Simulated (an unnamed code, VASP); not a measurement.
# H23C11 (amorphous polyisobutylene at 460 K) in two plane-wave programs

Wanted: the spread between two codes on one cell, functional and k mesh. Of the first pair: The structure shown is the start of the unnamed-code relaxation below; VASP solves that cell, so the two are compared at the walk's first step.

Method: plane waves, with VASP 6.6.1 beside it; LDA, in the unnamed code.

## Step 1: Starting point

The cell holds 136 atoms: 44 C and 92 H. Cell: a = 10.140 Å, b = 10.204 Å, c = 10.134 Å, α = 89.2°, β = 93.4°, γ = 93.2°. As first built, before any earlier steps moved the atoms or strained the cell (in the runner's words): 2 polyisobutylene chains of 5 units placed at random, at 0.803 g/cm^3; overlaps pushed apart, then 20 ps at 800 K with MMFF94 bonds, angles, torsions, charges and radii (Halgren, J. Comput. Chem. 17, 490 (1996)) in harmonic and 12-6 forms; charges of ions scaled by 0.8. Snapshot after 30 ps at 460 K and fixed volume.

## Step 2: unnamed code: relaxation, LDA

The unnamed code runs on its default PAW (the set named soft_2) files.

The two programs are compared at the cell with which this relaxation starts, whose forces are those of its first step.

input.yaml reads:

```yaml
crystal:
  lattice:
    - [10.13157, -0.28671, -0.2988]
    - [-0.28671, 10.19944, 0.06908]
    - [-0.2988, 0.06908, 10.1293]
  atoms:
    - { symbol: C, position: [0.78476, 0.66019, 0.96458] }
    - { symbol: C, position: [0.91509, 0.73605, 0.97441] }
    - { symbol: C, position: [0.98951, 0.73387, 0.1084] }
    - { symbol: C, position: [0.9035, 0.78745, 0.20882] }
    - { symbol: C, position: [0.11046, 0.82482, 0.10344] }
    - { symbol: C, position: [0.02034, 0.59723, 0.15705] }
    - { symbol: C, position: [0.11753, 0.51087, 0.09738] }
    - { symbol: C, position: [0.08943, 0.49082, 0.95133] }
    - { symbol: C, position: [0.25844, 0.56567, 0.11551] }
    - { symbol: C, position: [0.11827, 0.38016, 0.17272] }
    - { symbol: C, position: [0.99525, 0.29268, 0.19745] }
    - { symbol: C, position: [0.90645, 0.27816, 0.07401] }
    - { symbol: C, position: [0.04505, 0.15892, 0.23001] }
    - { symbol: C, position: [0.93195, 0.342, 0.3194] }
    - { symbol: C, position: [0.78951, 0.30828, 0.34871] }
    - { symbol: C, position: [0.69493, 0.36764, 0.24744] }
    - { symbol: C, position: [0.75668, 0.16292, 0.35371] }
    - { symbol: C, position: [0.75864, 0.37215, 0.47754] }
    - { symbol: C, position: [0.84278, 0.36763, 0.60607] }
    - { symbol: C, position: [0.96309, 0.46152, 0.60722] }
    - { symbol: C, position: [0.88411, 0.23288, 0.64314] }
    - { symbol: C, position: [0.75688, 0.41093, 0.71165] }
    - { symbol: H, position: [0.73789, 0.6669, 0.86497] }
    - { symbol: H, position: [0.71575, 0.69626, 0.03246] }
    - { symbol: H, position: [0.79425, 0.55574, 0.98627] }
    - { symbol: H, position: [0.89983, 0.83952, 0.94998] }
    - { symbol: H, position: [0.97823, 0.70334, 0.89919] }
    - { symbol: H, position: [0.95954, 0.80318, 0.30333] }
    - { symbol: H, position: [0.81805, 0.72094, 0.22724] }
    - { symbol: H, position: [0.86637, 0.88166, 0.17522] }
[... 100 atom lines left out ...]
    - { symbol: H, position: [0.79616, 0.72678, 0.64646] }
    - { symbol: H, position: [0.76678, 0.65896, 0.48713] }
    - { symbol: H, position: [0.84288, 0.8179, 0.5054] }
    - { symbol: H, position: [0.67021, 0.91951, 0.70932] }
    - { symbol: H, position: [0.56287, 0.99408, 0.59117] }
    - { symbol: H, position: [0.73272, 0.99399, 0.56603] }
kpoints:
  mp_grid: { grid: [1, 1, 1] }
hamiltonian:
  xc: lda
scf:
  occupations: { method: fixed }
output:
  forces: true
  eigenvalues: true
  stress: true
relax:
  f_tol: 0.05
  max_steps: 70
```

On the command line:

```console
$ dft run input.yaml --threads 4 --pin off --max-ram 8192MiB --backend cpu --events-out ev --progress --plain --runs-dir out
```

Numbers of over 12 decimals in the logs are rounded to 6 here.

The log of the run:

```text
Warning: output.stress: scf.convergence.dr2_threshold = 1e-7 eV (the SCF's general default) is looser than the 1.08e-8 eV advised for a printed stress (1e-10 eV for each atom of the cell: 136, of which 108 are counted). What an SCF threshold leaves in a stress goes as its square root, and in the free energy as the threshold itself, and one threshold admits the most on a small cell: [figures from the program's tests c [...]
Engine: dft, x86_64-unknown-linux-gnu
Pseudopotentials: kind: paw
Pseudopotential: C, paw, valence charge 4, recommended cutoff 420 eV (normal), C.paw
Pseudopotential: H, paw, valence charge 1, recommended cutoff 420 eV (normal), H.paw
Functional definition: SPW92
  exchange = slater_x
  correlation = pw_c
Crystal: 136 atoms, lattice volume = 1044.945 Å³
Basis set: ecut = 420 eV, 20391 PW (Γ)
Bands: 270, of which v1, the nominal top of the filled ones, is band 134 counted from 1 (133 counted from 0)
Symmetry: 1 space group operations
Space group: P1 (ITA 1), of the structure as read, at distance tolerance 1.0e-4 Å
k-points: 1
Non-local potential: C, projectors of the file, l = 0: 2, l = 1: 2, l = 2: 1
Non-local potential: H, projectors of the file, l = 0: 2, l = 1: 1
PAW form: soft (Blöchl's): semilocal exchange-correlation on the pseudo side does not see the compensation charge
PAW frozen core: C, regenerated for the run's functional, and the local potential with it (the file was generated under x = pbe(κ = 0.804, μ = 0.219515), c = pbe(β = 0.066725))
PAW one-centre angular grid: C, 110 points (default); XC on 64 Gauss nodes
PAW one-centre angular grid: H, 110 points (default); XC on 64 Gauss nodes
Initial density: superposition of atomic densities (neutral atoms: chi_scale 0, normalization atom), corrected by the library's trained network
Initial wavefunctions: pseudopotential atomic-orbital guess
Functional: x = slater, c = lda
SCF iter   1: F=—  HF=-12145.395167 eV  |F-HF|=—  |Δ(HF+E_count)|=         —  Δρ=9.70e-3  dr2=6.40e-1  ethr=1.77e-3  ⟨swp⟩=4.0  Hψ=919  notcnv=0  defer=133
preconditioner: auto → Resta (q_TF=auto, 2.175 Å⁻¹)  ε∞=2.4  [insulator: Δε(μ)=5.115 eV  Ē_g=15.824 eV  n_scr=178 (ndim 8)  ℏωp=18.8 eV  f_vac=0.162  ε∞_Penn≈2.4]
SCF iter   2: F=—  HF=-12145.225914 eV  |F-HF|=—  |Δ(HF+E_count)|=   1.69e-1  Δρ=4.50e-3  dr2=1.30e-1  ethr=2.39e-4  ⟨swp⟩=2.0  Hψ=313  notcnv=0  defer=134
SCF iter   3: F=—  HF=-12145.191170 eV  |F-HF|=—  |Δ(HF+E_count)|=   3.47e-2  Δρ=9.92e-4  dr2=8.90e-3  ethr=4.86e-5  ⟨swp⟩=2.0  Hψ=244  notcnv=0  defer=134
SCF iter   4: F=—  HF=-12145.190956 eV  |F-HF|=—  |Δ(HF+E_count)|=   2.14e-4  Δρ=2.39e-4  dr2=5.26e-4  ethr=3.32e-6  ⟨swp⟩=2.0  Hψ=406  notcnv=0  defer=134
SCF iter   5: F=—  HF=-12145.191305 eV  |F-HF|=—  |Δ(HF+E_count)|=   3.49e-4  Δρ=6.79e-5  dr2=7.54e-5  ethr=1.96e-7  ⟨swp⟩=2.0  Hψ=241  notcnv=0  defer=134
SCF iter   6: F=-12145.191352 eV  HF=-12145.191341 eV  |F-HF|=1.11e-5  |Δ(HF+E_count)|=   3.59e-5  Δρ=1.82e-5  dr2=7.81e-6  ethr=2.33e-8  ⟨swp⟩=16.0  Hψ=1961  notcnv=0
SCF 1 converged in 6 iterations: F = -12145.191352 eV  dr2 = 7.81e-6
  greatest PAW one-centre occupation: 0.661 electrons in one spin orbital (limit 2), on the C atom at site 88 (counted from 0), in its partial waves of l = 0
relax step   1: F+E_penalty+E_count = -12145.19135203 eV  Δ(F+E_penalty+E_count) = +0.000e0 eV  max|allowed force component| = 3.563e-1 eV/Å  Δτ_max = 0.0000 Å  (6 SCF iters, dr2 threshold 6.25e-5 eV, accepted)
Initial density: handed on by an earlier stage of this run
Initial wavefunctions: those handed on with the density
iter 1 solved again at ethr=1.96e-4 eV; its pass at ethr=3.10e-3 eV (dr2=5.24e-1 eV) is discarded
SCF iter   1: F=—  HF=-12145.630118 eV  |F-HF|=—  |Δ(HF+E_count)|=         —  Δρ=8.52e-3  dr2=5.35e-1  ethr=1.96e-4  ⟨swp⟩=1.0  Hψ=760  notcnv=0  defer=128
preconditioner: auto → Resta (q_TF=auto, 2.175 Å⁻¹)  ε∞=2.4  [insulator: Δε(μ)=5.058 eV  Ē_g=15.681 eV  n_scr=178 (ndim 8)  ℏωp=18.8 eV  f_vac=0.145  ε∞_Penn≈2.4]
[...]
- { symbol: H, position: [0.863904, 0.884105, 0.175476] }
    - { symbol: H, position: [0.175023, 0.820359, 0.195444] }
    - { symbol: H, position: [0.170957, 0.806172, 0.019997] }
    - { symbol: H, position: [0.082666, 0.929518, 0.092583] }
    - { symbol: H, position: [0.925591, 0.540440, 0.157734] }
    - { symbol: H, position: [0.054151, 0.608771, 0.263821] }
    - { symbol: H, position: [0.144101, 0.407162, 0.915984] }
    - { symbol: H, position: [0.124005, 0.577613, 0.893112] }
    - { symbol: H, position: [0.984622, 0.469905, 0.923150] }
    - { symbol: H, position: [0.289319, 0.593688, 0.217272] }
    - { symbol: H, position: [0.329755, 0.493320, 0.084845] }
    - { symbol: H, position: [0.279862, 0.655087, 0.051428] }
    - { symbol: H, position: [0.173084, 0.399935, 0.272148] }
    - { symbol: H, position: [0.189583, 0.319392, 0.121979] }
    - { symbol: H, position: [0.860263, 0.365693, 0.043171] }
    - { symbol: H, position: [0.831328, 0.197215, 0.085358] }
    - { symbol: H, position: [0.968409, 0.246952, 0.992420] }
    - { symbol: H, position: [0.968101, 0.086394, 0.261762] }
    - { symbol: H, position: [0.123505, 0.162903, 0.317140] }
    - { symbol: H, position: [0.094332, 0.116500, 0.148408] }
    - { symbol: H, position: [0.993631, 0.304547, 0.407046] }
    - { symbol: H, position: [0.946950, 0.448998, 0.326836] }
    - { symbol: H, position: [0.721350, 0.474797, 0.230944] }
    - { symbol: H, position: [0.692297, 0.320971, 0.150326] }
[...]
- { symbol: C, position: [0.615318, 0.945660, 0.980069] }
    - { symbol: C, position: [0.593130, 0.090441, 0.972819] }
    - { symbol: C, position: [0.448882, 0.128223, 0.959812] }
    - { symbol: C, position: [0.450687, 0.276319, 0.969058] }
    - { symbol: C, position: [0.379468, 0.068843, 0.077369] }
    - { symbol: C, position: [0.389683, 0.074235, 0.827180] }
    - { symbol: C, position: [0.258669, 0.116352, 0.762273] }
    - { symbol: C, position: [0.149331, 0.102012, 0.858423] }
    - { symbol: C, position: [0.268387, 0.258257, 0.713378] }
    - { symbol: C, position: [0.220439, 0.039487, 0.634268] }
    - { symbol: C, position: [0.211694, 0.889162, 0.619252] }
    - { symbol: C, position: [0.129130, 0.864754, 0.491108] }
    - { symbol: C, position: [0.140044, 0.822159, 0.730798] }
    - { symbol: C, position: [0.352241, 0.844882, 0.607630] }
    - { symbol: C, position: [0.388921, 0.705474, 0.578865] }
    - { symbol: C, position: [0.338246, 0.604470, 0.678279] }
    - { symbol: C, position: [0.340910, 0.658938, 0.441785] }
    - { symbol: C, position: [0.540768, 0.703616, 0.594575] }
    - { symbol: C, position: [0.635650, 0.805915, 0.531835] }
    - { symbol: C, position: [0.601996, 0.831577, 0.386253] }
    - { symbol: C, position: [0.771007, 0.749174, 0.544399] }
    - { symbol: C, position: [0.650588, 0.935163, 0.605214] }
[...]
- { symbol: H, position: [0.509940, 0.883485, 0.369351] }
    - { symbol: H, position: [0.590497, 0.739266, 0.330307] }
    - { symbol: H, position: [0.800261, 0.726225, 0.648614] }
    - { symbol: H, position: [0.772108, 0.658134, 0.487276] }
    - { symbol: H, position: [0.847108, 0.819214, 0.506759] }
    - { symbol: H, position: [0.670564, 0.918597, 0.712275] }
    - { symbol: H, position: [0.563693, 0.994764, 0.592000] }
    - { symbol: H, position: [0.735603, 0.993901, 0.568612] }
```

The job ended after 24 s (4 threads of Intel Xeon Platinum 8259CL at 2.50GHz (Skylake/Cascade Lake), shared host; peak memory 1.1 GiB).

## Step 3: VASP: single point, LDA, start cell, pair 1

The same cell, functional (in two slightly different forms) and mesh now go to VASP, with its own data sets.

Lines of VASP's logs that name or quote its potential files are left out.

INCAR reads:

```
SYSTEM = H23C11
PREC = Accurate
ENCUT = 520
EDIFF = 1E-06
NELM = 120
ISMEAR = 0
SIGMA = 0.01
LREAL = Auto
ALGO = Normal
GGA = CA
NBANDS = 229
LORBIT = 11
LWAVE = .FALSE.
LCHARG = .FALSE.
ISIF = 2
LASPH = .TRUE.
GGA_COMPAT = .FALSE.
EFERMI = MIDGAP
```

POSCAR reads:

```
H23C11
1.0
   10.1315700000     -0.2867100000     -0.2988000000
   -0.2867100000     10.1994400000      0.0690800000
   -0.2988000000      0.0690800000     10.1293000000
C H
44 92
Direct
    0.7847646918      0.6601898693      0.9645762070
    0.9150886864      0.7360455960      0.9744091368
    0.9895105177      0.7338652515      0.1083954796
    0.9034990009      0.7874468725      0.2088168651
    0.1104558486      0.8248220978      0.1034351334
    0.0203382041      0.5972271082      0.1570513863
    0.1175305744      0.5108682373      0.0973835663
    0.0894315121      0.4908233168      0.9513308976
    0.2584395050      0.5656700459      0.1155109669
    0.1182743289      0.3801560300      0.1727245901
    0.9952469599      0.2926834413      0.1974530540
    0.9064502669      0.2781599775      0.0740063033
    0.0450466243      0.1589230336      0.2300140709
    0.9319477144      0.3420025306      0.3194041486
    0.7895105905      0.3082788415      0.3487121383
    0.6949308550      0.3676428098      0.2474355162
    0.7566843233      0.1629221429      0.3537107810
    0.7586374900      0.3721498738      0.4775426504
    0.8427812375      0.3676345713      0.6060662472
    0.9630945737      0.4615235978      0.6072177355
    0.8841117748      0.2328809611      0.6431426833
    0.7568774630      0.4109288240      0.7116452295
    0.6132861851      0.9446075661      0.9766515378
    0.5909735007      0.0879496152      0.9728023973
    0.4480343790      0.1252307910      0.9607990413
    0.4499097983      0.2717265760      0.9718403222
    0.3791756720      0.0649384869      0.0763934073
    0.3892317691      0.0732811064      0.8290444743
    0.2595898969      0.1156785609      0.7653514444
    0.1511264243      0.1027006906      0.8604505753
[... 100 atom lines left out ...]
    0.7961585617      0.7267760946      0.6464599218
    0.7667798988      0.6589570090      0.4871307083
    0.8428816585      0.8179027025      0.5054004049
    0.6702097859      0.9195069394      0.7093223761
    0.5628696341      0.9940783505      0.5911676537
    0.7327213043      0.9939935211      0.5660284574
```

KPOINTS reads:

```
Automatic mesh
0
Gamma
1 1 1
0 0 0
```

The projector-augmented-wave data sets are C and H (LDA family, release 64).

On the command line:

```console
$ export OMP_NUM_THREADS=3
$ mpirun -np 1 vasp_gam
```

The log of the run:

```text
[banner, memory and clock lines left out]
running    1 mpi-ranks, on    1 nodes
[...]
Offloading initialized ...    1 GPUs detected
[...]
LDA part: xc-table for (Slater(with rela. corr.)+CA(PZ))
 , standard interpolation
 POSCAR, INCAR and KPOINTS ok, starting setup
[...]
entering main loop
       N       E                     dE             d eps       ncg     rms          rms(c)
DAV:   1     0.144706840791E+04    0.14471E+04   -0.13512E+05   458   0.108E+03
DAV:   2    -0.685077394133E+03   -0.21321E+04   -0.20124E+04   575   0.250E+02
DAV:   3    -0.867497086128E+03   -0.18242E+03   -0.18088E+03   588   0.728E+01
DAV:   4    -0.871978675540E+03   -0.44816E+01   -0.44708E+01   580   0.132E+01
[...]
DAV:  16    -0.782830574986E+03   -0.91036E-05   -0.21028E-05   548   0.153E-02    0.954E-03
DAV:  17    -0.782830575806E+03   -0.81982E-06   -0.16406E-05   596   0.111E-02    0.464E-03
DAV:  18    -0.782830576505E+03   -0.69898E-06   -0.55452E-06   548   0.519E-03
   1 F= -.78283058E+03 E0= -.78283058E+03  d E =0.000000E+00
```

Parts of OUTCAR (step 3):

```text
  FREE ENERGIE OF THE ION-ELECTRON SYSTEM (eV)
  ---------------------------------------------------
  free  energy   TOTEN  =      -782.8305765052 eV

  energy  without entropy=     -782.8305765052  energy(sigma->0) =     -782.83057651
```

The run ends at a pressure of 3.79 GPa, with forces up to 0.42 eV/Å.

(Continued in part 2 of 2.)

[Lines on the potential files, build, host, timing and source positions are cut from VASP's logs without a mark.]

[Logs are printed without paths, hosts, clocks, repeated set-up lines and the standing remarks that a program may print on its own settings, such as how far it seeks lower states.]

[Hosts, paths, dates, database ids (printed as entryN), source tags and the programs' standing remarks are cut or masked in the printed files.]

[VASP runs that did not converge can be left out without a line of their own.]

[The MMFF94 radii named for the starting cell were scaled by 0.96; in molecules described by MMFF94, hydrogen bound to N, O or S took a small fixed 12-6 site in their place.]
